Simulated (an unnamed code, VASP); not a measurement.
# BeTe: VASP beside the unnamed code, part 2 of 2

Aim: how closely do two programs agree when they are given the same cell, functional and k mesh? The cell is taken from a series of VASP runs on this material, whose earlier steps may have relaxed, scaled or displaced it; both programs get it as it stands. Other levels of theory on this material are compared in a session of their own.

VASP 6.6.1 and the unnamed code.

So far. Step 2 (VASP: band structure, LDA): The run ends at a pressure of 0.01 GPa.

**6. VASP: band structure, r2SCAN, spin-orbit coupling**

Level of this step: r2SCAN, spin-orbit coupling; plane waves and PAW (Te, Be) (VASP).

The same cell, functional, mesh and smearing now go to VASP, with its own data sets and cutoff.

The input, INCAR:

```
SYSTEM = BeTe
PREC = Accurate
ENCUT = 350
EDIFF = 1E-06
NELM = 100
ISMEAR = 0
SIGMA = 0.03
LREAL = .FALSE.
ALGO = Normal
METAGGA = R2SCAN
LASPH = .TRUE.
LNONCOLLINEAR = .TRUE.
MAGMOM = 0 0 0 0 0 0
NBANDS = 20
GGA_COMPAT = .FALSE.
LSORBIT = .TRUE.
LORBIT = 11
LWAVE = .FALSE.
LCHARG = .FALSE.
KPAR = 4
```

The input, POSCAR:

```
BeTe
1.0
    0.0000000000      2.8314587876      2.8314587876
    2.8314587876      0.0000000000      2.8314587876
    2.8314587876      2.8314587876      0.0000000000
Te Be
1 1
Direct
    0.2500000000      0.2500000000      0.2500000000
    0.0000000000      0.0000000000      0.0000000000
```

The input, KPOINTS:

```
Automatic mesh
0
Gamma
6 6 6
0 0 0
```

The input, KPOINTS_OPT:

```
Line mode
10
Line-mode
Reciprocal
  0.00000000   0.00000000   0.00000000 GAMMA
  0.50000000   0.00000000   0.50000000 X

  0.50000000   0.00000000   0.50000000 X
  0.50000000   0.25000000   0.75000000 W

  0.50000000   0.25000000   0.75000000 W
  0.37500000   0.37500000   0.75000000 K

  0.37500000   0.37500000   0.75000000 K
  0.00000000   0.00000000   0.00000000 GAMMA

  0.00000000   0.00000000   0.00000000 GAMMA
  0.50000000   0.50000000   0.50000000 L

  0.50000000   0.50000000   0.50000000 L
  0.62500000   0.25000000   0.62500000 U

  0.62500000   0.25000000   0.62500000 U
  0.50000000   0.25000000   0.75000000 W

  0.50000000   0.25000000   0.75000000 W
  0.50000000   0.50000000   0.50000000 L

  0.50000000   0.50000000   0.50000000 L
  0.37500000   0.37500000   0.75000000 K

  0.62500000   0.25000000   0.62500000 U
  0.50000000   0.00000000   0.50000000 X
```

The projector-augmented-wave data sets are Te and Be (PBE family, release 64).

On the command line:

```console
$ mpirun -np 4 vasp_ncl
```

Numbers of over 12 decimals in the logs are rounded to 6 here.

What it wrote:

```text
[banner, memory and clock lines left out]
running    4 mpi-ranks, on    1 nodes
[...]
|                                                                             |
|               ----> ADVICE to this user running VASP <----                  |
|                                                                             |
|     You enforced a specific xc type in the INCAR file but a different       |
|     [... a line on the potential file left out ...]
|     I HOPE YOU KNOW WHAT YOU ARE DOING!                                     |
|                                                                             |

 LDA part: xc-table for (None), standard interpolation
 POSCAR, INCAR and KPOINTS ok, starting setup
[...]
entering main loop
       N       E                     dE             d eps       ncg     rms          rms(c)
DAV:   1    -0.545387309248E+01   -0.54539E+01   -0.23144E+03   880   0.487E+02
DAV:   2    -0.304630390783E+02   -0.25009E+02   -0.23265E+02  1172   0.996E+01
[...]
DAV:  13    -0.307575385804E+02   -0.15697E-06   -0.13368E-07   672   0.320E-03
   1 F= -.30757539E+02 E0= -.30757539E+02  d E =-.274314E-18  mag=     0.0000     0.0000     0.0000
 Start KPOINTS_OPT (optional k-point list driver)
k-point batch [1-22\100]
       N       E                     dE             ncg
DAV:   1     0.525500859712E+03   -0.33140E+04      880
DAV:   2    -0.160205264124E+02   -0.54152E+03     1152
DAV:   3    -0.435564879451E+02   -0.27536E+02     1172
DAV:   4    -0.439707075471E+02   -0.41422E+00     1188
DAV:   5    -0.439775989367E+02   -0.68914E-02     1116
DAV:   6    -0.439778865946E+02   -0.28766E-03     1268
DAV:   7    -0.439778940718E+02   -0.74772E-05      984
DAV:   8    -0.439778944231E+02   -0.35127E-06      888
[...]
k-point batch [89-100\100]
       N       E                     dE             ncg
DAV:   1     0.224911907408E+04   -0.25282E+04      480
DAV:   2     0.195153279307E+04   -0.29759E+03      640
DAV:   3     0.193704258796E+04   -0.14490E+02      692
DAV:   4     0.193682349550E+04   -0.21909E+00      636
DAV:   5     0.193682051565E+04   -0.29799E-02      640
DAV:   6     0.193682039475E+04   -0.12090E-03      688
DAV:   7     0.193682039249E+04   -0.22554E-05      600
DAV:   8     0.193682039239E+04   -0.10831E-06      456
```

Hardware: 4 MPI ranks of AMD EPYC 7R43 (Zen 3), shared host.

OUTCAR, selected parts (step 6):

```text
  Total        0.0197303      0.0197303      0.0197303     -0.0000000      0.0000000     -0.0000000
  in kB        0.6962809      0.6962809      0.6962809     -0.0000000      0.0000000     -0.0000000
  external PRESSURE =       0.6962809 kB  Pullay stress =       0.0000000 kB

 POSITION                                       TOTAL-FORCE (eV/Angst)
 -----------------------------------------------------------------------------------
      1.41573      1.41573      1.41573         0.000000      0.000000      0.000000
      0.00000      0.00000      0.00000        -0.000000     -0.000000     -0.000000
 -----------------------------------------------------------------------------------
    total drift:                                0.000000      0.000000      0.000000

  FREE ENERGIE OF THE ION-ELECTRON SYSTEM (eV)
  ---------------------------------------------------
  free  energy   TOTEN  =       -30.7575385804 eV

  energy  without entropy=      -30.7575385804  energy(sigma->0) =      -30.75753858

 magnetization (x)
# of ion       s       p       d       tot
------------------------------------------
    1       -0.000  -0.000  -0.000  -0.000
    2       -0.000   0.000   0.000  -0.000
--------------------------------------------------
tot         -0.000   0.000  -0.000  -0.000

 magnetization (y)
# of ion       s       p       d       tot
------------------------------------------
    1        0.000   0.000  -0.000   0.000
    2        0.000   0.000   0.000   0.000
--------------------------------------------------
tot          0.000   0.000  -0.000   0.000

 magnetization (z)
# of ion       s       p       d       tot
------------------------------------------
    1        0.000  -0.000   0.000  -0.000
    2       -0.000   0.000   0.000  -0.000
--------------------------------------------------
tot         -0.000  -0.000   0.000  -0.000

[... 3 further parts left out ...]
[key lines of the parts left out:]
E-fermi :   5.2191
```

The run ends at a pressure of 0.07 GPa.

**7. Differences**

What differs besides the data sets and the points named for the pairs above, as far as they apply: spin-orbit coupling enters by fully relativistic files in the unnamed code and inside the spheres in VASP; VASP keeps PBE cores, the unnamed code makes them for the functional; the data sets hold 18 valence electrons in the unnamed code (fully relativistic PAW (standard-fr) files) and 8 in VASP; the cutoff is 500 eV in the unnamed code and 350 eV in VASP. Total energies have different zeros and are not compared.

The two programs side by side:

```
                     quantity  unnamed  VASP  difference
               pressure (GPa)   -0.13   0.07       -0.20
gap over the path points (eV)   2.094  2.084      +0.010
```

Levels at points of the path, from each program's valence-band top (eV; 6 filled, then empty):

```
k (reciprocal lattice)                                                              unnamed                                                                 VASP
     0.000 0.000 0.000        -0.93 -0.93 0.00 0.00 0.00 0.00 3.72 3.72 3.77 3.77 3.77 3.77        -0.90 -0.90 0.00 0.00 0.00 0.00 3.72 3.72 3.76 3.76 3.76 3.76
     0.167 0.000 0.167    -2.18 -2.18 -1.39 -1.39 -1.06 -1.06 3.15 3.15 5.14 5.14 5.34 5.34    -2.16 -2.16 -1.39 -1.39 -1.07 -1.07 3.14 3.14 5.14 5.14 5.32 5.32
     0.333 0.000 0.333    -4.41 -4.41 -2.71 -2.71 -2.31 -2.31 2.37 2.37 3.61 3.61 7.99 7.99    -4.41 -4.41 -2.70 -2.70 -2.32 -2.32 2.36 2.36 3.60 3.60 7.97 7.97
     0.500 0.000 0.500  -5.57 -5.57 -3.17 -3.17 -2.77 -2.77 2.09 2.09 2.73 2.73 10.02 10.02  -5.57 -5.57 -3.16 -3.16 -2.78 -2.78 2.08 2.08 2.72 2.72 10.00 10.00
     0.500 0.083 0.583    -5.52 -5.45 -3.42 -3.29 -2.98 -2.97 2.58 2.59 3.17 3.23 9.28 9.44    -5.51 -5.45 -3.42 -3.29 -2.99 -2.98 2.58 2.58 3.16 3.22 9.26 9.44
     0.500 0.194 0.694    -5.26 -5.03 -4.10 -3.74 -3.43 -3.37 4.38 4.40 4.87 4.96 6.94 6.99    -5.26 -5.03 -4.09 -3.75 -3.43 -3.38 4.37 4.39 4.86 4.94 6.93 6.98
     0.500 0.250 0.750    -5.20 -4.87 -4.30 -3.84 -3.49 -3.44 5.34 5.38 5.81 5.83 5.90 5.90    -5.19 -4.88 -4.30 -3.85 -3.50 -3.44 5.33 5.36 5.77 5.80 5.89 5.90
     0.458 0.292 0.750    -5.24 -4.96 -4.29 -3.92 -3.27 -3.18 4.27 4.35 5.57 5.67 6.61 6.69    -5.23 -4.96 -4.29 -3.92 -3.28 -3.19 4.26 4.34 5.55 5.65 6.59 6.68
     0.403 0.347 0.750    -5.32 -5.08 -4.36 -4.05 -2.67 -2.62 2.99 3.03 5.41 5.52 7.80 7.93    -5.31 -5.09 -4.35 -4.06 -2.67 -2.62 2.98 3.02 5.40 5.50 7.78 7.91
     0.375 0.375 0.750    -5.33 -5.10 -4.37 -4.07 -2.54 -2.52 2.81 2.83 5.39 5.50 8.14 8.20    -5.33 -5.11 -4.37 -4.08 -2.54 -2.52 2.80 2.82 5.38 5.48 8.12 8.19
```

Among the levels compared at these points, filled levels agree within 26 meV and empty ones within 39 meV.

**8. Outcome**

```json
{"difference in gap over the path points (band structure, LDA)": "0.020 eV", "difference in gap over the path points (band structure, r2SCAN, spin-orbit coupling)": "0.0099 eV"}
```

**Reading.** The difference in gap over the path points is 0.020 eV (band structure, LDA), within the 0.08 eV picked in this series as the mark of a large difference. 3 further runs of this series are not shown here. How closely two codes agree says nothing of how well the functional describes the real material.

[Lines on the potential files, build, host, timing and source positions are cut from VASP's logs without a mark.]

[Logs are printed without paths, hosts, clocks, repeated set-up lines and the standing remarks that a program may print on its own settings, such as how far it seeks lower states.]

[Hosts, paths, dates, database ids (printed as entryN), source tags and the programs' standing remarks are cut or masked in the printed files.]
